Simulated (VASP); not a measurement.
## A VASP study of InNi2SbO6 (PBEsol + U): structure first, properties next

Wanted: the relaxed cell of InNi2SbO6 and its properties. The steps: full relaxation (PBEsol + U), second relaxation, density, ELF and potential (PBEsol + U), bands along the symmetry lines (PBEsol + U), density of states (PBEsol + U), vibrations at Γ (PBEsol + U), volume scan with PBEsol + U, fit for PBEsol + U, optical spectrum (PBEsol + U) and total energy, forces and stress (PBEsol + U), changed input. The start is a computed cell from the Materials Project.

Program: VASP 6.6.1. Level of theory: PBEsol, DFT+U (Ni d 5 eV), spin-polarised from an antiferromagnetic start; plane waves and PAW (In_d, Ni, Sb, O). Results are calculated unless marked as measured.

**What experiment says.**

For Ni2InSbO6, trigonal corundum-related Ni3TeO6 type (solid state reaction powder, 1.7 K), “Spin and Dipole Ordering in Ni2InSbO6 and Ni2ScSbO6 with corundum-related structure” (2013, arxiv:1304.0474) gives, by neutron powder diffraction: moment of Ni (ordered Ni moment, helical model, equal on both Ni sites) 1.89 ± 0.05 μB [refined within an incommensurate spiral model; moment direction in the basal plane not …].

Report form: the programs' logs are mostly left out.

## Step 1: Starting point

Before any relaxation, the start is as follows. Symmetry: R3, No. 146, trigonal system. Conventional cell: a = 5.286 Å, b = 5.286 Å, c = 14.240 Å, α = 90.00°, β = 90.00°, γ = 120.00°. Nearest to In lie 6 O at 2.13 to 2.29 Å. Ni has 6 O at 2.05 to 2.15 Å nearest. Ni has 6 O at 2.08 to 2.16 Å nearest. Nearest to Sb lie 6 O at 2.00 to 2.06 Å. O has 1 Sb at 2.00 Å and 2 Ni at 2.08 to 2.15 Å and 1 In at 2.29 Å nearest. Nearest to O lie 2 Ni at 2.05 to 2.16 Å and 1 Sb at 2.06 Å and 1 In at 2.13 Å. Farther neighbours and most contacts between anions are not listed.

Structure file:

```xyz
10
Lattice="2.6432 1.5260 4.7467 -2.6432 1.5260 4.7467 0.0000 -3.0521 4.7467" Properties=species:S:1:pos:R:3 pbc="T T T"
In    0.0000    0.0000    2.9289
Ni    0.0000    0.0000   14.2168
Ni    0.0000    0.0000    7.0228
Sb    0.0000    0.0000    9.9103
O     1.8571    0.0680    6.0909
O    -0.8696   -1.6423    6.0909
O    -0.9875    1.5742    6.0909
O    -1.5349   -0.0688    8.5442
O     0.7078    1.3637    8.5442
O     0.8271   -1.2949    8.5442
```

## Step 2: Full relaxation (PBEsol + U)

The start need not lie at this functional's minimum. ISIF = 3 frees volume, shape and positions, and EDIFFG sets the threshold on forces and stress at which the search stops. PBEsol restores the gradient expansion of exchange and is tuned for the cells of solids. A Hubbard U penalises fractional filling of the localised shell, which semilocal functionals favour.

INCAR reads:

```
SYSTEM = InNi2SbO6
PREC = Accurate
ENCUT = 520
EDIFF = 1E-06
NELM = 100
ISMEAR = 0
SIGMA = 0.05
LREAL = .FALSE.
ALGO = Normal
GGA = PS
NBANDS = 52
ISPIN = 2
MAGMOM = 0 1 -1 0 0 0 0 0 0 0
LDAU = .TRUE.
LDAUTYPE = 2
LDAUL = -1 2 -1 -1
LDAUU = 0 5 0 0
LDAUJ = 0 0 0 0
LDAUPRINT = 1
LASPH = .TRUE.
LMAXMIX = 4
LORBIT = 11
LWAVE = .FALSE.
LCHARG = .FALSE.
KPAR = 8
IBRION = 2
NSW = 60
ISIF = 3
EDIFFG = -0.01
```

POSCAR reads:

```
InNi2SbO6
1.0
    2.6431540372      1.5260256949      4.7466677741
   -2.6431540372      1.5260256949      4.7466677741
    0.0000000000     -3.0520513898      4.7466677741
In Ni Sb O
1 2 1 6
Direct
    0.2056830000      0.2056830000      0.2056830000
    0.9983680000      0.9983680000      0.9983680000
    0.4931743300      0.4931743300      0.4931743300
    0.6959510000      0.6959510000      0.6959510000
    0.7864580000      0.0838620000      0.4128670000
    0.0838620000      0.4128670000      0.7864580000
    0.4128670000      0.7864580000      0.0838620000
    0.3021400000      0.8828500000      0.6150450000
    0.8828500000      0.6150450000      0.3021400000
    0.6150450000      0.3021400000      0.8828500000
```

KPOINTS reads:

```
Automatic mesh
0
Gamma
6 6 6
0 0 0
```

The projector-augmented-wave data sets are In_d, Ni, Sb and O (PBE family, release 64).

Launch:

```sh
$ mpirun -np 8 vasp_std
```

Wall time 5.8 min (8 MPI ranks of Intel Xeon 6975P-C (Granite Rapids), shared host); peak memory 4.8 GiB; 47 min of CPU time.

The magnetic state follows from one typed start and may not be the lowest. The gap is read on the k-mesh alone, so it is an upper bound where the band edges lie off the mesh. The PAW data sets were made with PBE, which is usual practice but a small mismatch for other functionals. The run keeps the 3 symmetry operations of its start, so it cannot find a distortion of lower symmetry.

The steps of the relaxation:

```tsv
step	energy less that of the first step (eV)	largest force (eV/Å)	pressure (GPa)	volume (Å³)
1	0.0000	0.1808	-7.85	114.87
2	-0.0455	0.5746	7.88	105.77
3	-0.1356	0.3384	0.20	109.71
4	-0.1556	0.1721	0.11	109.31
5	-0.1571	0.1921	0.13	109.17
6	-0.1638	0.1029	-0.11	109.18
7	-0.1644	0.1717	-0.17	109.18
8	-0.1658	0.1051	0.10	109.00
9	-0.1659	0.0523	0.03	109.04
10	-0.1662	0.0137	0.01	109.05
11	-0.1662	0.0119	0.00	109.05
12	-0.1662	0.0066	-0.01	109.06
```

```tsv
conventional cell, symmetrised	before	after	change
a (Å)	5.286	5.198	-1.7 %
b (Å)	5.286	5.198	-1.7 %
c (Å)	14.240	13.981	-1.8 %
volume (Å³/atom)	11.49	10.91	-5.1 %
```

The atoms that moved most (Å, as changes of fractional coordinates times the final cell):

```tsv
atom	dx	dy	dz	length
O10	0.031	0.013	-0.014	0.036
O9	-0.027	0.020	-0.014	0.036
O8	-0.004	-0.033	-0.014	0.036
O6	0.032	0.015	-0.006	0.036
O5	-0.029	0.020	-0.006	0.036
O7	-0.003	-0.035	-0.006	0.036
Ni3	0.000	0.000	0.018	0.018
Ni2	0.000	0.000	0.017	0.017
```

Final coordinates:

```cif
data_structure
_symmetry_space_group_name_H-M 'P 1'
_symmetry_Int_Tables_number 1
_cell_length_a 5.5430
_cell_length_b 5.5430
_cell_length_c 5.5430
_cell_angle_alpha 55.926
_cell_angle_beta 55.926
_cell_angle_gamma 55.926
_cell_volume 109.06
loop_
_atom_site_label
_atom_site_type_symbol
_atom_site_fract_x
_atom_site_fract_y
_atom_site_fract_z
_atom_site_occupancy
In1 In 0.20650 0.20650 0.20650 1
Ni2 Ni 0.99960 0.99960 0.99960 1
Ni3 Ni 0.49450 0.49450 0.49450 1
Sb4 Sb 0.69668 0.69668 0.69668 1
O5 O 0.78277 0.09126 0.40797 1
O6 O 0.09126 0.40797 0.78277 1
O7 O 0.40797 0.78277 0.09126 1
O8 O 0.29664 0.87903 0.62144 1
O9 O 0.87903 0.62144 0.29664 1
O10 O 0.62144 0.29664 0.87903 1
```

This step gave:

```yaml
electrons: 74
bands: 52
irreducible_k_points: 40
symmetry_operations: 3
free_energy_toten: -60.4561 eV
fermi_energy: 6.191 eV
pressure: -0.01140 GPa
metallic: no
valence_top_at_k: -0.3333, 0.1667, 0
conduction_bottom_at_k: 0, 0, 0
least_direct_gap_at_k: 0, 0, 0
scf_cycles_over_all_ionic_steps: 111
gap_on_the_k_mesh: 1.578 eV
least_direct_gap_on_the_k_mesh: 1.676 eV
```

Spin moment in the PAW sphere by atom:

```tsv
atom	spin moment in the PAW sphere (μB)
In1	0.00
Ni2	1.70
Ni3	-1.71
Sb4	0.00
O5	0.01
O6	0.01
O7	0.01
O8	0.00
O9	0.00
O10	0.00
```

It ends with a largest force of 0.007 eV/Å and a pressure of -0.01 GPa.

## Step 3: Second relaxation

The basis stayed that of the start cell while the cell moved. A rerun from the cell reached resets it; the error of the finite cutoff stays.

INCAR is that of step 2.

POSCAR reads:

```
InNi2SbO6
1.0
    2.5991060350      1.5006419776      4.6602525691
   -2.5991470921      1.5005708647      4.6602525691
    0.0000410571     -3.0012128423      4.6602525691
In Ni Sb O
1 2 1 6
Direct
    0.2065022235      0.2065022235      0.2065022235
    0.9995977795      0.9995977795      0.9995977795
    0.4944975019      0.4944975019      0.4944975019
    0.6966819362      0.6966819362      0.6966819362
    0.7827743529      0.0912585939      0.4079672835
    0.0912585939      0.4079672835      0.7827743529
    0.4079672835      0.7827743529      0.0912585939
    0.2966428013      0.8790321600      0.6214436973
    0.8790321600      0.6214436973      0.2966428013
    0.6214436973      0.2966428013      0.8790321600
```

KPOINTS is that of step 2.

Launch:

```sh
$ mpirun -np 8 vasp_std
```

Wall time 63 s (8 MPI ranks); peak memory 4.5 GiB.

Little changed from the start: no atom moved by 0.005 Å and no cell edge by 0.1 %.

Numbers from this step:

| Property | Result |
| --- | --- |
| free energy (TOTEN) | -60.4481 eV |
| Fermi energy | 6.196 eV |
| pressure | -0.01006 GPa |
| SCF cycles over all ionic steps | 22 |

It ends with a largest force of 0.007 eV/Å and a pressure of -0.01 GPa. The volume moved by under 0.01 %: the run met its threshold at the first step.

## Step 4: Density, ELF and potential (PBEsol + U)

A single point on the relaxed cell gives a clean self-consistent state, with density, ELF and potential written out.

Edit INCAR of step 3 so:

```diff
@@ -23,7 +23,5 @@
 LWAVE = .FALSE.
-LCHARG = .FALSE.
-KPAR = 8
-IBRION = 2
-NSW = 60
-ISIF = 3
-EDIFFG = -0.01
+LCHARG = .TRUE.
+ISIF = 2
+LELF = .TRUE.
+LVHAR = .TRUE.
```

POSCAR is that of step 3.

KPOINTS is that of step 3.

Launch:

```sh
$ mpirun -np 8 vasp_std
```

Elapsed: 61 s, on 8 MPI ranks; peak memory 1.8 GiB.

With spin, VASP writes an ELF for each channel.

This step gave:

```yaml
scf_cycles: 22
bands: 56
fermi_energy: 6.129 eV
pressure: -0.009893 GPa
```

Valence electrons inside each PAW sphere by angular momentum. Sphere charges, by row:

```tsv
atom	s (e)	p (e)	d (e)	tot (e)
In1	0.641	0.655	10.07	11.37
Ni2	0.364	0.477	8.27	9.112
Ni3	0.351	0.449	8.245	9.045
Sb4	0.955	1.049	0.271	2.275
O5	1.561	3.445	0	5.006
O6	1.561	3.445	0	5.006
O7	1.561	3.445	0	5.006
O8	1.56	3.461	0	5.021
O9	1.56	3.461	0	5.021
O10	1.56	3.461	0	5.021
```

Spin density in the ac plane of the conventional cell at fractional y = 0.000, with atoms of In and Ni and Sb and O within 0.2 Å of it.

Ten even steps from '_' (-2.4 e/Å³) to '@' (2.1 e/Å³), each cell a mean:
```
%%##++++++++++++++++++++++##
++++++++++++++++++++++++++++
++++++++++++++++++++++++++++
++++++++++++++++++++++++++++
++++++++++++++++++++++++++++
++++++++++++++++++++++++++++
++++++++++++++++++++++++++++
++++++++++++++++++++++++++++
++++++++++++++++++++++++++++
++++++++++++++++++++++++++++
====++++++++++++++++++++++==
__::++++++++++++++++++++==..
--==++++++++++++++++++++==::
++++++++++++++++++++++++++++
++++++++++++++++++++++++++++
++++++++++++++++++++++++++++
++++++++++++++++++++++++++++
++++++++++++++++++++++++++++
++++++++++++++++++++++++++++
++++++++++++++++++++++++++++
++++++++++++++++++++++++++++
++++++++++++++++++++++++++++
++++++++++++++++++++++++++++
@@**++++++++++++++++++++**@@
```
Columns run along a (5.2 Å), rows up along c (14.0 Å), edges of the conventional cell, whose origin can differ from the input's. Atoms in or near the plane, at fractional coordinates: In at (0.00, 0.79), Ni at (0.00, 0.00), Ni at (0.00, 0.51), Sb at (0.00, 0.30), O at (0.35, 0.24), O at (0.31, 0.91), O at (0.34, 0.57), O at (0.64, 0.73), O at (0.72, 0.40).

ELF of up spins in the ac plane of the conventional cell at fractional y = 0.000, with atoms of In and Ni and Sb and O within 0.2 Å of it. It is the smooth field of the valence electrons, not physical close to the nuclei.

Ten even steps from '_' (0.01) to '@' (0.81), each cell a mean:
```
__..::==**++--............__
....**@@%%@@%%--________....
..::##@@##@@%%==__________..
..::--**%%##==..______..::::
____::........--++++--::..__
__..::..____++@@@@@@%%==::__
::::..____..++@@%%%%@@**::::
____________::++##%%##--..__
____::==****--......________
....**@@@@%%%%++..________..
::..++@@%%%%@@**..____..::::
____::++##%%**--______::::__
....::..........::++++--____
::....________==%%@@@@@@==::
::....______..++@@%%##@@##::
++++--..______::++%%%%%%##**
**##++++****==..__..::==##**
######@@%%@@@@++____..--++##
====##@@%%%%@@++..____..::==
__..--**%%##++..____________
________......::==++==::____
____________::##@@@@@@##::__
......______--%%@@%%@@##::..
____....____..++##%%**::..__
```
Columns run along a (5.2 Å), rows up along c (14.0 Å), edges of the conventional cell, whose origin can differ from the input's. Atoms in or near the plane, at fractional coordinates: In at (0.00, 0.79), Ni at (0.00, 0.00), Ni at (0.00, 0.51), Sb at (0.00, 0.30), O at (0.35, 0.24), O at (0.31, 0.91), O at (0.34, 0.57), O at (0.64, 0.73), O at (0.72, 0.40).

Electrostatic potential energy in the ac plane of the conventional cell at fractional y = 0.000, with atoms of In and Ni and Sb and O within 0.2 Å of it. With pseudopotentials it is smooth inside the atoms' cores, unlike the true potential.

Values in eV, 24 rows by 14 columns, each cell a mean:
```
-62 -36  -7   1   1   2   2   2   3   3   3  -1 -19 -54
 -6  -3  -1 -24 -41 -30  -3   3   3   4   4   3   0  -5
 -1   0  -1 -33 -46 -39  -4   4   4   4   4   3   2   0
-40 -25  -6  -1  -4   0   4   5   5   4   3  -1 -16 -35
-81 -68 -28  -1   3   5   5   5   4   3   1 -12 -52 -79
-74 -57 -21  -1   3   5   5  -5 -29 -31  -9  -9 -41 -70
-17  -9  -1   3   4   4   3 -16 -48 -49 -18   0  -4 -15
  3   3   4   5   4   3   2   0  -6  -6   2   5   4   3
  5   5   5   5   2   1   1   1   2   3   5   5   5   5
  3   4   4  -7 -37 -39 -14   1   3   4   5   5   4   3
-25 -12  -2 -14 -45 -46 -18   3   4   4   4   2  -6 -20
-79 -51 -10   1  -2  -2   3   4   4   4   3  -3 -28 -73
-54 -29  -5   3   4   4   3   3   3   3   2  -1 -17 -47
 -4  -1   2   4   4   4   3   3  -5 -29 -34 -11  -1  -3
 -7  -3   1   3   4   4   4   3 -12 -46 -49 -26  -3  -6
-61 -44 -14  -1   3   4   5   4   3  -5  -9  -9 -30 -56
-81 -76 -36  -5   1   2   4   5   5   4   0 -17 -63 -81
-70 -53 -19 -15 -38 -36  -9   4   5   4   1  -8 -38 -66
-11  -5  -1 -16 -46 -45 -16   3   4   4   4   1  -3  -9
  3   4   5   4  -2  -2   1   3   3   4   5   5   4   3
  5   5   5   5   5   3   2   2   2   3   5   5   5   5
  4   4   5   5   5   4   3   0 -17 -31 -15   3   5   4
-17  -8   1   4   4   4   4  -1 -33 -49 -32  -2  -4 -14
-76 -46  -9   2   4   4   3   3  -1  -5  -1  -3 -27 -69
```
Columns run along a (5.2 Å; values clipped at the 3rd and 97th percentile), rows up along c (14.0 Å), edges of the conventional cell, whose origin can differ from the input's. Atoms in or near the plane, at fractional coordinates: In at (0.00, 0.79), Ni at (0.00, 0.00), Ni at (0.00, 0.51), Sb at (0.00, 0.30), O at (0.35, 0.24), O at (0.31, 0.91), O at (0.34, 0.57), O at (0.64, 0.73), O at (0.72, 0.40).

In this run the pressure is -0.01 GPa, small enough to go on.

## Step 5: Bands along the symmetry lines (PBEsol + U)

Levels along the symmetry lines show where the bands peak and cross; KPOINTS_OPT computes them in the converged potential.

Edit INCAR of step 4 so:

```diff
@@ -10,5 +10,5 @@
 GGA = PS
-NBANDS = 52
+NBANDS = 67
 ISPIN = 2
-MAGMOM = 0 1 -1 0 0 0 0 0 0 0
+MAGMOM = 0.003 1.701 -1.707 -0.003 0.005 0.005 0.005 -0.004 -0.004 -0.004
 LDAU = .TRUE.
@@ -23,5 +23,3 @@
 LWAVE = .FALSE.
-LCHARG = .TRUE.
-ISIF = 2
-LELF = .TRUE.
-LVHAR = .TRUE.
+LCHARG = .FALSE.
+KPAR = 8
```

POSCAR is that of step 4.

KPOINTS is that of step 4.

KPOINTS_OPT reads:

```
Line mode
12
Line-mode
Reciprocal
  0.00000000   0.00000000   0.00000000 GAMMA
  0.50000000   0.00000000   0.00000000 L

  0.50000000   0.00000000   0.00000000 L
  0.50000000   0.23578980  -0.23578980 B1

  0.76421020   0.50000000   0.23578980 B
  0.50000000   0.50000000   0.50000000 Z

  0.50000000   0.50000000   0.50000000 Z
  0.00000000   0.00000000   0.00000000 GAMMA

  0.00000000   0.00000000   0.00000000 GAMMA
  0.36789490   0.00000000  -0.36789490 X

  0.63210510   0.36789490   0.00000000 Q
  0.50000000   0.50000000   0.00000000 F

  0.50000000   0.50000000   0.00000000 F
  0.63210510   0.63210510   0.23578980 P1

  0.63210510   0.63210510   0.23578980 P1
  0.50000000   0.50000000   0.50000000 Z

  0.50000000   0.00000000   0.00000000 L
  0.76421020   0.36789490   0.36789490 P
```

Launch:

```sh
$ mpirun -np 8 vasp_std
```

Run time: 2.5 min. Hardware: 8 MPI ranks; peak memory 7 GiB.

Spin-orbit coupling is off here; with elements this heavy it splits and shifts levels by tenths of an eV or more.

Numbers from this step:

```yaml
bands: 67
fermi_energy: 6.128 eV
pressure: -0.01093 GPa
least_gap_on_mesh_and_path: 1.578 eV
least_direct_gap_on_mesh_and_path: 1.676 eV
```

Spin up. The electronic bands at the labelled points (eV, zero at the valence-band top; v1 is the highest filled band, c1 the lowest empty one):

```tsv
point	v4	v3	v2	v1	c1	c2	c3	c4
Γ	-0.81	-0.75	-0.10	-0.10	1.58	3.91	3.91	5.15
0.55 of the way	-1.04	-0.87	-0.25	-0.03	2.77	3.82	3.92	5.29
L	-1.03	-0.96	-0.30	0.00	3.38	3.76	4.15	4.87
0.45 of the way	-0.97	-0.82	-0.32	-0.02	3.49	3.75	4.15	4.96
B1	-0.91	-0.81	-0.31	-0.08	3.57	3.77	4.28	5.29
jump to B	-0.91	-0.81	-0.31	-0.08	3.57	3.77	4.28	5.29
0.55 of the way	-0.96	-0.84	-0.29	-0.05	3.48	3.76	4.20	5.07
Z	-0.90	-0.90	-0.03	-0.03	3.74	3.75	3.75	4.71
0.45 of the way	-0.93	-0.82	-0.06	-0.03	2.74	3.75	3.91	5.09
Γ	-0.81	-0.75	-0.10	-0.10	1.58	3.91	3.91	5.15
0.45 of the way	-1.01	-0.76	-0.34	-0.02	2.79	3.83	3.90	5.32
X	-0.89	-0.80	-0.27	-0.09	3.55	3.78	4.23	5.20
jump to Q	-0.89	-0.80	-0.27	-0.09	3.55	3.78	4.23	5.20
0.45 of the way	-0.94	-0.77	-0.35	-0.10	3.49	3.83	4.25	5.45
F	-1.07	-0.70	-0.41	-0.11	3.46	3.85	4.26	5.62
0.45 of the way	-1.04	-0.71	-0.41	-0.11	3.48	3.83	4.27	5.57
P1	-1.03	-0.74	-0.40	-0.09	3.52	3.76	4.32	5.39
0.45 of the way	-0.96	-0.84	-0.30	-0.06	3.47	3.76	4.22	5.09
Z	-0.90	-0.90	-0.03	-0.03	3.74	3.75	3.75	4.71
jump to L	-1.03	-0.96	-0.30	0.00	3.38	3.76	4.15	4.87
0.45 of the way	-1.04	-0.81	-0.33	-0.04	3.47	3.73	4.20	5.00
P	-1.03	-0.74	-0.40	-0.09	3.52	3.76	4.32	5.39
```

Of the projections kept (In, Ni, Sb, O), the largest for each band there; the rest of the weight can lie on other orbitals:

```tsv
point	v4	v3	v2	v1	c1	c2	c3	c4
Γ	O 0.85	O 0.70	O 0.59	O 0.59	O 0.53	Ni 0.84	Ni 0.84	O 0.46
L	O 0.68	O 0.64	O 0.66	O 0.64	Ni 0.56	Ni 0.71	Ni 0.49	O 0.42
B1	O 0.63	O 0.63	O 0.65	O 0.64	Ni 0.69	Ni 0.81	O 0.46	In 0.45
B	O 0.63	O 0.63	O 0.65	O 0.64	Ni 0.69	Ni 0.81	O 0.46	In 0.45
Z	O 0.52	O 0.52	O 0.68	O 0.68	O 0.60	Ni 0.87	Ni 0.87	O 0.51
Γ	O 0.85	O 0.70	O 0.59	O 0.59	O 0.53	Ni 0.84	Ni 0.84	O 0.46
```

Spin down. The electronic bands at the labelled points (eV, zero at the valence-band top; v1 is the highest filled band, c1 the lowest empty one):

```tsv
point	v4	v3	v2	v1	c1	c2	c3	c4
Γ	-0.87	-0.87	-0.21	-0.21	1.58	4.17	4.17	5.15
0.55 of the way	-1.04	-0.85	-0.38	-0.09	2.83	4.00	4.12	5.30
L	-1.17	-0.94	-0.45	-0.04	3.51	4.02	4.19	4.82
0.45 of the way	-0.98	-0.80	-0.46	-0.05	3.59	4.06	4.20	4.89
B1	-0.90	-0.61	-0.50	-0.20	3.79	4.02	4.27	5.27
jump to B	-0.90	-0.61	-0.50	-0.20	3.79	4.02	4.27	5.27
0.55 of the way	-0.96	-0.87	-0.49	-0.27	3.79	4.02	4.13	5.15
Z	-0.88	-0.88	-0.26	-0.26	3.74	4.07	4.07	4.72
0.45 of the way	-0.92	-0.73	-0.24	-0.19	2.75	4.09	4.14	5.09
Γ	-0.87	-0.87	-0.21	-0.21	1.58	4.17	4.17	5.15
0.45 of the way	-1.05	-0.78	-0.36	-0.10	2.84	4.00	4.12	5.33
X	-0.83	-0.73	-0.48	-0.15	3.74	4.05	4.22	5.16
jump to Q	-0.83	-0.73	-0.48	-0.15	3.74	4.05	4.22	5.16
0.45 of the way	-0.83	-0.70	-0.49	-0.24	3.80	4.04	4.18	5.45
F	-0.87	-0.69	-0.45	-0.33	3.84	4.00	4.15	5.65
0.45 of the way	-0.88	-0.66	-0.47	-0.32	3.85	3.98	4.18	5.60
P1	-0.97	-0.64	-0.51	-0.27	3.84	3.97	4.25	5.42
0.45 of the way	-0.97	-0.85	-0.50	-0.26	3.80	4.01	4.15	5.17
Z	-0.88	-0.88	-0.26	-0.26	3.74	4.07	4.07	4.72
jump to L	-1.17	-0.94	-0.45	-0.04	3.51	4.02	4.19	4.82
0.45 of the way	-1.15	-0.85	-0.40	-0.12	3.62	3.99	4.22	4.97
P	-0.97	-0.64	-0.51	-0.27	3.84	3.97	4.25	5.42
```

Of the projections kept (In, Ni, Sb, O), the largest for each band there; the rest of the weight can lie on other orbitals:

```tsv
point	v4	v3	v2	v1	c1	c2	c3	c4
Γ	O 0.86	O 0.80	O 0.59	O 0.59	O 0.53	Ni 0.84	Ni 0.84	O 0.45
L	O 0.63	O 0.63	O 0.59	O 0.64	Ni 0.43	Ni 0.78	Ni 0.54	O 0.42
B1	O 0.62	O 0.60	O 0.64	O 0.60	Ni 0.63	Ni 0.80	O 0.41	In 0.45
B	O 0.62	O 0.60	O 0.64	O 0.60	Ni 0.63	Ni 0.80	O 0.41	In 0.45
Z	O 0.66	O 0.66	O 0.64	O 0.64	O 0.60	Ni 0.86	Ni 0.86	O 0.51
Γ	O 0.86	O 0.80	O 0.59	O 0.59	O 0.53	Ni 0.84	Ni 0.84	O 0.45
```

The path finds the gap of the mesh within 0.02 eV, so the mesh comes close to both band edges.

(Part 1 of 2 ends here.)

[Lines on the potential files, build, host, timing and source positions are cut from VASP's logs without a mark.]

[Logs are printed without paths, hosts, clocks, repeated set-up lines and the standing remarks that a program may print on its own settings, such as how far it seeks lower states.]

[Hosts, paths, dates, database ids (printed as entryN), source tags and the programs' standing remarks are cut or masked in the printed files.]

[A measured line is paired with the nearest computed mode of its activity, which favours agreement.]

[In band tables of VASP the shares of atoms and orbitals are scaled to a sum of 1 inside the atoms' spheres.]
